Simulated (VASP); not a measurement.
# Lattice of Ni3Sn4 across functionals, part 2 of 3

Aim: relax Ni3Sn4 at several levels and hold each cell against experiment. The start is a cell from a database of measured crystal structures.

VASP 6.6.1, plane waves and PAW; the level of theory is named at each step.

Still holding for the runs below: The k-mesh is coarse for a metal.

So far. Step 2 (Relaxation with LDA): It ends with a largest force of 0.008 eV/Å and a pressure of -0.04 GPa. The volume lies -4.6 % from that of the database's start, which holds the thermal and zero-point expansion of its experiment. LDA is known to overbind. The conventional cell has a = 11.997, b = 4.001 and c = 5.153 Å.

### 3. Relaxation with PBEsol

This step: PBEsol, spin-polarised from a ferromagnetic start; plane waves and PAW (Ni, Sn_d) (VASP 6.6.1).

PBEsol restores the gradient expansion of exchange and is tuned for the cells of solids.

INCAR reads:

```
SYSTEM = Ni3Sn4
PREC = Accurate
ENCUT = 520
EDIFF = 1E-06
NELM = 100
ISMEAR = -1
SIGMA = 0.05
LREAL = .FALSE.
ALGO = Normal
GGA = PS
NBANDS = 58
ISPIN = 2
MAGMOM = 1 1 1 0 0 0 0
LASPH = .TRUE.
LMAXMIX = 4
LORBIT = 11
LWAVE = .FALSE.
LCHARG = .FALSE.
KPAR = 8
IBRION = 2
NSW = 60
ISIF = 3
EDIFFG = -0.01
```

POSCAR reads:

```
Ni3Sn4
1.0
    6.1070000000     -2.0300000000      0.0000000000
    6.1070000000      2.0300000000      0.0000000000
   -1.3507765964      0.0000000000      5.0411668874
Ni Sn
3 4
Direct
    0.0000000000      0.0000000000      0.0000000000
    0.2147000000      0.2147000000      0.3369000000
    0.7853000000      0.7853000000      0.6631000000
    0.1718000000      0.1718000000      0.8123000000
    0.8282000000      0.8282000000      0.1877000000
    0.4286000000      0.4286000000      0.6864000000
    0.5714000000      0.5714000000      0.3136000000
```

KPOINTS reads:

```
Automatic mesh
0
Gamma
5 5 4
0 0 0
```

PAW data sets: Ni and Sn_d (PBE family, release 64).

Launch:

```console
> mpirun -np 8 vasp_std
```

What it wrote:

```text
[banner, memory and clock lines left out]
running    8 mpi-ranks, on    1 nodes
 distrk:  each k-point on    1 cores,    8 groups
 distr:  one band on    1 cores,    1 groups

 POSCAR found type information on POSCAR NiSn
 POSCAR found :  2 types and       7 ions
 [... a notice as in an earlier step ...]

 [... a notice as in an earlier step ...]

 LDA part: xc-table for (Slater+PW92), standard interpolation
 POSCAR, INCAR and KPOINTS ok, starting setup
 FFT: planning ... GRIDC
 FFT: planning ... GRID_SOFT
 FFT: planning ... GRID
 WAVECAR not read
 entering main loop
       N       E                     dE             d eps       ncg     rms          rms(c)
DAV:   1     0.910310726780E+03    0.91031E+03   -0.37990E+04  8082   0.242E+03
DAV:   2     0.122115990336E+03   -0.78819E+03   -0.75778E+03  7656   0.624E+02
DAV:   3    -0.307576529255E+02   -0.15287E+03   -0.14808E+03  7814   0.227E+02
DAV:   4    -0.399661372109E+02   -0.92085E+01   -0.91238E+01  8730   0.614E+01
DAV:   5    -0.402275375815E+02   -0.26140E+00   -0.26123E+00  9974   0.991E+00    0.193E+01
DAV:   6    -0.477883069117E+02   -0.75608E+01   -0.52626E+01  9334   0.742E+01    0.286E+01
DAV:   7    -0.375270744473E+02    0.10261E+02   -0.19921E+01  8766   0.521E+01    0.455E+00
DAV:   8    -0.374694425308E+02    0.57632E-01   -0.31444E+00  9804   0.134E+01    0.405E+00
DAV:   9    -0.373820692142E+02    0.87373E-01   -0.83965E-01  8744   0.927E+00    0.186E+00
DAV:  10    -0.373663071711E+02    0.15762E-01   -0.17662E-01  8580   0.660E+00    0.969E-01
DAV:  11    -0.373612252487E+02    0.50819E-02   -0.28190E-02  8506   0.218E+00    0.369E-01
DAV:  12    -0.373605184670E+02    0.70678E-03   -0.58428E-03  9822   0.564E-01    0.240E-01
DAV:  13    -0.373602405191E+02    0.27795E-03   -0.80343E-04 10076   0.236E-01    0.101E-01
DAV:  14    -0.373602481179E+02   -0.75988E-05   -0.93331E-05  8878   0.972E-02    0.420E-02
DAV:  15    -0.373602475161E+02    0.60178E-06   -0.17519E-05  8676   0.374E-02    0.178E-02
DAV:  16    -0.373602471336E+02    0.38249E-06   -0.25463E-06  5972   0.122E-02
   1 F= -.37360247E+02 E0= -.37342914E+02  d E =-.373602E+02  mag=    -0.0001
 curvature:   0.00 expect dE= 0.000E+00 dE for cont linesearch  0.000E+00
 trial: gam= 0.00000 g(F)=  0.101E-02 g(S)=  0.595E-01 ort = 0.000E+00 (trialstep = 0.100E+01)
 search vector abs. value=  0.605E-01
 bond charge predicted
       N       E                     dE             d eps       ncg     rms          rms(c)
DAV:   1    -0.391137306702E+02   -0.17535E+01   -0.22593E+01  8444   0.494E+01    0.113E+01
DAV:   2    -0.412568587138E+02   -0.21431E+01   -0.18865E+01  8920   0.477E+01    0.163E+01
DAV:   3    -0.374321534849E+02    0.38247E+01   -0.86910E+00  8648   0.346E+01    0.198E+00
DAV:   4    -0.374289407791E+02    0.32127E-02   -0.89479E-01  9788   0.857E+00    0.256E+00
DAV:   5    -0.374058779760E+02    0.23063E-01   -0.29681E-01  9528   0.820E+00    0.200E+00
DAV:   6    -0.373696661078E+02    0.36212E-01   -0.99659E-02  9728   0.435E+00    0.499E-01
DAV:   7    -0.373705220706E+02   -0.85596E-03   -0.22496E-02  8558   0.944E-01    0.373E-01
DAV:   8    -0.373687953631E+02    0.17267E-02   -0.49980E-03  8982   0.766E-01    0.716E-02
DAV:   9    -0.373688395534E+02   -0.44190E-04   -0.65802E-04  9224   0.189E-01    0.656E-02
DAV:  10    -0.373688041815E+02    0.35372E-04   -0.11668E-04 10096   0.122E-01    0.123E-02
DAV:  11    -0.373688053357E+02   -0.11542E-05   -0.22693E-05  9036   0.378E-02    0.882E-03
DAV:  12    -0.373688052852E+02    0.50450E-07   -0.15403E-06  5018   0.113E-02
   2 F= -.37368805E+02 E0= -.37351865E+02  d E =-.855815E-02  mag=    -0.0000
[... from here on, the cycles between the ionic steps are left out ...]
   3 F= -.37378619E+02 E0= -.37361513E+02  d E =-.183716E-01  mag=    -0.0000
   4 F= -.37378618E+02 E0= -.37361507E+02  d E =-.183704E-01  mag=    -0.0000
   5 F= -.37379614E+02 E0= -.37362595E+02  d E =-.996522E-03  mag=    -0.0000
   6 F= -.37380214E+02 E0= -.37363321E+02  d E =-.159603E-02  mag=    -0.0000
   7 F= -.37380464E+02 E0= -.37363655E+02  d E =-.250500E-03  mag=     0.0000
   8 F= -.37380519E+02 E0= -.37363772E+02  d E =-.305625E-03  mag=    -0.0000
   9 F= -.37380604E+02 E0= -.37363897E+02  d E =-.850723E-04  mag=    -0.0000
  10 F= -.37380616E+02 E0= -.37363900E+02  d E =-.965294E-04  mag=    -0.0000
  11 F= -.37380613E+02 E0= -.37363900E+02  d E =-.937312E-04  mag=     0.0000
  12 F= -.37380615E+02 E0= -.37363900E+02  d E =-.958453E-04  mag=     0.0000
 curvature:  -0.13 expect dE=-0.643E-05 dE for cont linesearch -0.919E-09
 trial: gam= 0.26174 g(F)=  0.309E-04 g(S)=  0.202E-04 ort =-0.149E-05 (trialstep = 0.133E+01)
 search vector abs. value=  0.712E-04
 bond charge predicted
       N       E                     dE             d eps       ncg     rms          rms(c)
DAV:   1    -0.373807205843E+02   -0.10578E-03   -0.26338E-02  8508   0.745E-01    0.910E-02
DAV:   2    -0.373808484992E+02   -0.12791E-03   -0.15824E-03 10092   0.425E-01    0.119E-01
DAV:   3    -0.373806819929E+02    0.16651E-03   -0.60459E-04  8844   0.296E-01    0.415E-02
DAV:   4    -0.373806899607E+02   -0.79678E-05   -0.16173E-04  9356   0.209E-01    0.577E-02
DAV:   5    -0.373806578232E+02    0.32137E-04   -0.81366E-05  9252   0.155E-01    0.834E-03
DAV:   6    -0.373806582696E+02   -0.44642E-06   -0.11117E-05  8304   0.229E-02    0.328E-03
DAV:   7    -0.373806584472E+02   -0.17762E-06   -0.11717E-06  4000   0.115E-02
  13 F= -.37380658E+02 E0= -.37363939E+02  d E =-.434381E-04  mag=    -0.0000
 trial-energy change:   -0.000043  1 .order   -0.000043   -0.000067   -0.000018
 step:   1.8280(harm=  1.8280)  dis= 0.00151  next Energy=   -37.380661 (dE=-0.463E-04)
 reached required accuracy - stopping structural energy minimisation
```

The job ended after 16 min (8 MPI ranks of Intel Xeon Platinum 8259CL at 2.50GHz (Skylake/Cascade Lake), shared host; peak memory 4.9 GiB; 1.7 h of CPU time).

Parts of OUTCAR (step 3):

```text
The static configuration has the point symmetry C_2h.

 Found     33 irreducible k-points:

   NELECT =      86.0000    total number of electrons

 E-fermi :   9.8479

 spin component 1
 k-point     1 :       0.0000    0.0000    0.0000
  band No.  band energies     occupation
    ...
     39       8.4131      1.00000
     40       8.5804      1.00000
     41       9.0622      1.00000
     42       9.5301      0.99827
     43       9.6422      0.98394
     44      10.3968      0.00002
     45      10.7368      0.00000
     46      11.7502      0.00000
     47      14.1705      0.00000
     48      14.1761      0.00000
    ...

 k-point     2 :       0.2000    0.0000    0.0000
  band No.  band energies     occupation
    ...
     40       8.4864      1.00000
     41       8.8382      1.00000
     42       9.0138      1.00000
     43       9.1524      1.00000
     44       9.7049      0.94587
     45      11.5928      0.00000
     46      11.9633      0.00000
     47      12.9313      0.00000
     48      13.7951      0.00000
     49      14.3162      0.00000
    ...

 k-point     3 :       0.4000    0.0000   -0.0000
  band No.  band energies     occupation
    ...
     40       8.5139      1.00000
     41       8.5569      1.00000
     42       8.7157      1.00000
     43       8.9821      1.00000
     44       9.4357      0.99974
     45      10.4420      0.00001
     46      10.9886      0.00000
     47      11.7964      0.00000
     48      12.7668      0.00000
     49      13.0466      0.00000
    ...

 k-point     4 :       0.2000    0.2000    0.0000
  band No.  band energies     occupation
    ...
     38       8.3162      1.00000
     39       8.5283      1.00000
     40       8.6848      1.00000
     41       9.0732      1.00000
     42       9.0820      1.00000
     43       9.9033      0.24839
     44      10.3986      0.00002
     45      11.3003      0.00000
     46      12.1842      0.00000
     47      12.9988      0.00000
    ...

  Total       -0.0265612     -0.0217823     -0.0036484      0.0000000      0.0000000      0.0155332
  in kB       -0.3475266     -0.2849998     -0.0477363      0.0000000      0.0000000      0.2032356
  external PRESSURE =      -0.2267542 kB  Pullay stress =       0.0000000 kB

  energy-cutoff  :      520.00
  volume of cell :      122.45
      direct lattice vectors                 reciprocal lattice vectors
     6.045200890 -2.020385969 -0.031344701     0.082826844 -0.247477466  0.022489003
     6.045200890  2.020385969 -0.031344701     0.082826844  0.247477466  0.022489003
    -1.363032552  0.000000000  5.020039509     0.001034328  0.000000000  0.199482458

 POSITION                                       TOTAL-FORCE (eV/Angst)
 -----------------------------------------------------------------------------------
     10.72737      0.00000      4.95735         0.000000      0.000000     -0.000000
      2.14762      0.00000      1.67308         0.002799      0.000000     -0.000749
      8.57975      0.00000      3.28427        -0.002799      0.000000      0.000749
      0.96467      0.00000      4.06173        -0.002632      0.000000      0.003118
      9.76270      0.00000      0.89562         0.002632      0.000000     -0.003118
      4.24061      0.00000      3.41896        -0.005323      0.000000      0.001400
      6.48676      0.00000      1.53839         0.005323      0.000000     -0.001400
 -----------------------------------------------------------------------------------
    total drift:                                0.000000     -0.000000      0.000000

  FREE ENERGIE OF THE ION-ELECTRON SYSTEM (eV)
  ---------------------------------------------------
  free  energy   TOTEN  =       -37.3806584472 eV

  energy  without entropy=      -37.3472193921  energy(sigma->0) =      -37.36393892

 total charge
# of ion       s       p       d       tot
------------------------------------------
    1        0.456   0.489   8.459   9.404
    2        0.429   0.470   8.461   9.360
    3        0.429   0.470   8.461   9.360
    4        1.157   1.162  10.041  12.360
    5        1.157   1.162  10.041  12.360
    6        1.152   1.168  10.041  12.361
    7        1.152   1.168  10.041  12.361
--------------------------------------------------
tot          5.934   6.088  65.545  77.567

 magnetization (x)
# of ion       s       p       d       tot
------------------------------------------
    1        0.000   0.000   0.000   0.000
    2       -0.000  -0.000  -0.000  -0.000
    3       -0.000  -0.000  -0.000  -0.000
    4        0.000  -0.000  -0.000  -0.000
    5        0.000  -0.000  -0.000  -0.000
    6       -0.000  -0.000   0.000  -0.000
    7       -0.000  -0.000   0.000  -0.000
--------------------------------------------------
tot         -0.000  -0.000  -0.000  -0.000

[... 8 parts as in an earlier step ...]

[... 4 further parts left out ...]
```

CONTCAR:

```
Ni3Sn4
   1.00000000000000
     6.0452008898647742   -2.0203859691516679   -0.0313447007014163
     6.0452008898647742    2.0203859691516679   -0.0313447007014163
    -1.3630325523649389    0.0000000000000000    5.0200395091802088
  Ni              Sn
     3     4
Direct
     1.0000000000000000    1.0000000000000000    1.0000000000000000
     0.2155066742985735    0.2155066742985735    0.3359706799148283
     0.7844933257014263    0.7844933257014263    0.6640293200851716
     0.1712445584483961    0.1712445584483961    0.8112413688643189
     0.8287554415516040    0.8287554415516040    0.1887586311356810
     0.4281253196021220    0.4281253196021220    0.6864091059388970
     0.5718746803978776    0.5718746803978776    0.3135908940611027
```

The PAW data sets were made with PBE, which is usual practice but a small mismatch for other functionals.

Step by step:

```csv
step,energy less that of the first step (eV),largest force (eV/Å),pressure (GPa),volume (Å³)
1,0.0000,0.0995,-2.16,124.99
2,-0.0086,0.0618,1.86,120.70
3,-0.0184,0.0361,0.08,122.45
4,-0.0184,0.0355,0.03,122.50
5,-0.0194,0.0328,-0.01,122.50
6,-0.0200,0.0371,-0.04,122.50
7,-0.0202,0.0260,0.03,122.41
8,-0.0203,0.0175,0.09,122.33
9,-0.0204,0.0169,-0.05,122.52
10,-0.0204,0.0150,0.02,122.48
11,-0.0204,0.0159,-0.08,122.50
12,-0.0204,0.0154,-0.03,122.48
13,-0.0204,0.0055,-0.02,122.45
```

```csv
cell as run,before,after,change
a (Å),6.436,6.374,-1.0 %
b (Å),6.436,6.374,-1.0 %
c (Å),5.219,5.202,-0.3 %
α (°),104.22,104.67,+0.4 %
β (°),104.22,104.67,+0.4 %
γ (°),36.77,36.96,+0.5 %
volume (Å³/atom),17.86,17.49,-2.0 %
```

The atoms that moved most (Å, as changes of fractional coordinates times the final cell):

```csv
atom,dx,dy,dz,length
Ni3,-0.011,0.000,0.005,0.012
Ni2,0.011,0.000,-0.005,0.012
Sn4,-0.005,0.000,-0.005,0.007
Sn5,0.005,0.000,0.005,0.007
Sn6,-0.006,0.000,0.000,0.006
Sn7,0.006,0.000,0.000,0.006
```

Final coordinates:

```xyz
7
Lattice="6.0452 -2.0204 -0.0313 6.0452 2.0204 -0.0313 -1.3630 0.0000 5.0200" Properties=species:S:1:pos:R:3 pbc="T T T"
Ni    0.0000    0.0000    0.0000
Ni    2.1476    0.0000    1.6731
Ni    8.5797    0.0000    3.2843
Sn    0.9647    0.0000    4.0617
Sn    9.7627    0.0000    0.8956
Sn    4.2406    0.0000    3.4190
Sn    6.4868    0.0000    1.5384
```

This step gave:

| Item | Value |
| --- | --- |
| free energy (TOTEN) | -37.38 eV |
| energy at zero smearing | -37.36 eV |
| Fermi energy | 9.848 eV |
| pressure | -0.02268 GPa |
| SCF cycles over all ionic steps | 109 |

It ends at 17.49 Å³/atom, -2.0 % from the start, with -0.02 GPa left. The conventional cell has a = 12.091, b = 4.041 and c = 5.202 Å.

### 4. Relaxation with r2SCAN

This step: r2SCAN, spin-polarised from a ferromagnetic start; plane waves and PAW (Ni, Sn_d) (VASP 6.6.1).

r2SCAN adds the kinetic-energy density, costs more than a GGA and is run with LASPH.

Changes to INCAR since step 3:

```diff
@@ -9,3 +9,4 @@
 ALGO = Normal
-GGA = PS
+METAGGA = R2SCAN
+LASPH = .TRUE.
 NBANDS = 58
@@ -13,3 +14,2 @@
 MAGMOM = 1 1 1 0 0 0 0
-LASPH = .TRUE.
 LMAXMIX = 4
```

POSCAR is that of step 3.

KPOINTS is that of step 3.

Launch:

```console
> mpirun -np 8 vasp_std
```

What it wrote:

```text
[banner, memory and clock lines left out]
running    8 mpi-ranks, on    1 nodes
[...]
[... a notice as in an earlier step ...]

 [... a notice as in an earlier step ...]

 LDA part: xc-table for (None), standard interpolation
 POSCAR, INCAR and KPOINTS ok, starting setup
[...]
entering main loop
       N       E                     dE             d eps       ncg     rms          rms(c)
DAV:   1     0.823643783312E+03    0.82364E+03   -0.39163E+04  8050   0.249E+03
DAV:   2     0.176897900959E+02   -0.80595E+03   -0.77494E+03  7656   0.641E+02
DAV:   3    -0.140659396213E+03   -0.15835E+03   -0.15356E+03  7854   0.235E+02
DAV:   4    -0.150260371156E+03   -0.96010E+01   -0.95199E+01  8754   0.635E+01
[...]
DAV:  15    -0.136044663318E+03   -0.14775E-04   -0.81295E-05  9100   0.545E-02    0.217E-02
DAV:  16    -0.136044666791E+03   -0.34738E-05   -0.97296E-06  7770   0.184E-02    0.128E-02
DAV:  17    -0.136044667107E+03   -0.31579E-06   -0.20951E-06  5820   0.115E-02
   1 F= -.13604467E+03 E0= -.13602779E+03  d E =-.136045E+03  mag=     0.0001
[... from here on, the cycles between the ionic steps are left out ...]
   2 F= -.13604618E+03 E0= -.13602962E+03  d E =-.151255E-02  mag=     0.0000
   3 F= -.13604634E+03 E0= -.13602969E+03  d E =-.166853E-02  mag=     0.0000
   4 F= -.13604734E+03 E0= -.13603091E+03  d E =-.100849E-02  mag=    -0.0000
   5 F= -.13604751E+03 E0= -.13603121E+03  d E =-.117238E-02  mag=    -0.0000
   6 F= -.13604751E+03 E0= -.13603119E+03  d E =-.117847E-02  mag=    -0.0000
   7 F= -.13604756E+03 E0= -.13603126E+03  d E =-.433017E-04  mag=     0.0000
   8 F= -.13604756E+03 E0= -.13603127E+03  d E =-.453056E-04  mag=     0.0000
   9 F= -.13604756E+03 E0= -.13603126E+03  d E =-.409503E-04  mag=    -0.0000
  10 F= -.13604756E+03 E0= -.13603126E+03  d E =-.424675E-04  mag=     0.0000
  11 F= -.13604761E+03 E0= -.13603135E+03  d E =-.488714E-04  mag=     0.0000
 trial-energy change:   -0.000049  1 .order   -0.000047   -0.000067   -0.000027
 step:   1.3373(harm=  1.3373)  dis= 0.00187  next Energy=  -136.047613 (dE=-0.566E-04)
 reached required accuracy - stopping structural energy minimisation
```

It took 37 min on 8 MPI ranks; peak memory 5.2 GiB.

OUTCAR, selected parts (step 4):

```text
  Total       -0.0470762     -0.0255466     -0.0208221      0.0000000      0.0000000     -0.0104763
  in kB       -0.6054823     -0.3285739     -0.2678086      0.0000000      0.0000000     -0.1347437
  external PRESSURE =      -0.4006216 kB  Pullay stress =       0.0000000 kB

 POSITION                                       TOTAL-FORCE (eV/Angst)
 -----------------------------------------------------------------------------------
      0.00000      0.00000      0.00000         0.000000      0.000000     -0.000000
      2.15985      0.00000      1.68692         0.008611      0.000000     -0.003228
      8.64968      0.00000      3.31543        -0.008611      0.000000      0.003228
      0.99062      0.00000      4.08726        -0.003887      0.000000      0.002026
      9.81892      0.00000      0.91508         0.003887      0.000000     -0.002026
      4.27617      0.00000      3.43574        -0.007434      0.000000      0.001600
      6.53337      0.00000      1.56660         0.007434      0.000000     -0.001600
 -----------------------------------------------------------------------------------
    total drift:                               -0.000000     -0.000000      0.000000

  FREE ENERGIE OF THE ION-ELECTRON SYSTEM (eV)
  ---------------------------------------------------
  free  energy   TOTEN  =      -136.0476054497 eV

  energy  without entropy=     -136.0151015791  energy(sigma->0) =     -136.03135351

 magnetization (x)
# of ion       s       p       d       tot
------------------------------------------
    1       -0.000  -0.000  -0.000  -0.000
    2        0.000   0.000  -0.000  -0.000
    3        0.000   0.000  -0.000  -0.000
    4       -0.000   0.000   0.000   0.000
    5       -0.000   0.000   0.000   0.000
    6        0.000   0.000  -0.000   0.000
    7        0.000   0.000  -0.000   0.000
--------------------------------------------------
tot         -0.000   0.000  -0.000  -0.000

[... 2 parts as in an earlier step ...]

[... 2 further parts left out ...]
[key lines of the parts left out:]
E-fermi :   9.6838
```

Relaxation path:

```csv
step,energy less that of the first step (eV),largest force (eV/Å),pressure (GPa),volume (Å³)
1,0.0000,0.0808,-0.45,124.99
2,-0.0015,0.0404,0.46,124.08
3,-0.0017,0.0508,0.24,124.31
4,-0.0027,0.0217,0.08,124.45
5,-0.0028,0.0193,-0.01,124.54
6,-0.0028,0.0194,0.04,124.52
7,-0.0029,0.0146,-0.06,124.61
8,-0.0029,0.0137,-0.03,124.62
9,-0.0029,0.0130,-0.11,124.64
10,-0.0029,0.0140,-0.07,124.63
11,-0.0029,0.0092,-0.04,124.57
```

```csv
cell as run,before,after,change
a (Å),6.436,6.416,-0.3 %
b (Å),6.436,6.416,-0.3 %
c (Å),5.219,5.215,-0.1 %
α (°),104.22,104.46,+0.2 %
β (°),104.22,104.46,+0.2 %
γ (°),36.77,36.98,+0.6 %
volume (Å³/atom),17.86,17.80,-0.3 %
```

Final coordinates:

```xyz
7
Lattice="6.0844 -2.0346 -0.0164 6.0844 2.0346 -0.0164 -1.3593 0.0000 5.0351" Properties=species:S:1:pos:R:3 pbc="T T T"
Ni    0.0000    0.0000    0.0000
Ni    2.1598    0.0000    1.6869
Ni    8.6497    0.0000    3.3154
Sn    0.9906    0.0000    4.0873
Sn    9.8189    0.0000    0.9151
Sn    4.2762    0.0000    3.4357
Sn    6.5334    0.0000    1.5666
```

It ends at 17.80 Å³/atom, -0.3 % from the start, with -0.04 GPa left. The conventional cell has a = 12.169, b = 4.069 and c = 5.215 Å.

(Continued in part 3 of 3.)

[Lines on the potential files, build, host, timing and source positions are cut from VASP's logs without a mark.]

[Logs are printed without paths, hosts, clocks, repeated set-up lines and the standing remarks that a program may print on its own settings, such as how far it seeks lower states.]

[Hosts, paths, dates, database ids (printed as entryN), source tags and the programs' standing remarks are cut or masked in the printed files.]

[A measured line is paired with the nearest computed mode of its activity, which favours agreement.]

[In band tables of VASP the shares of atoms and orbitals are scaled to a sum of 1 inside the atoms' spheres.]
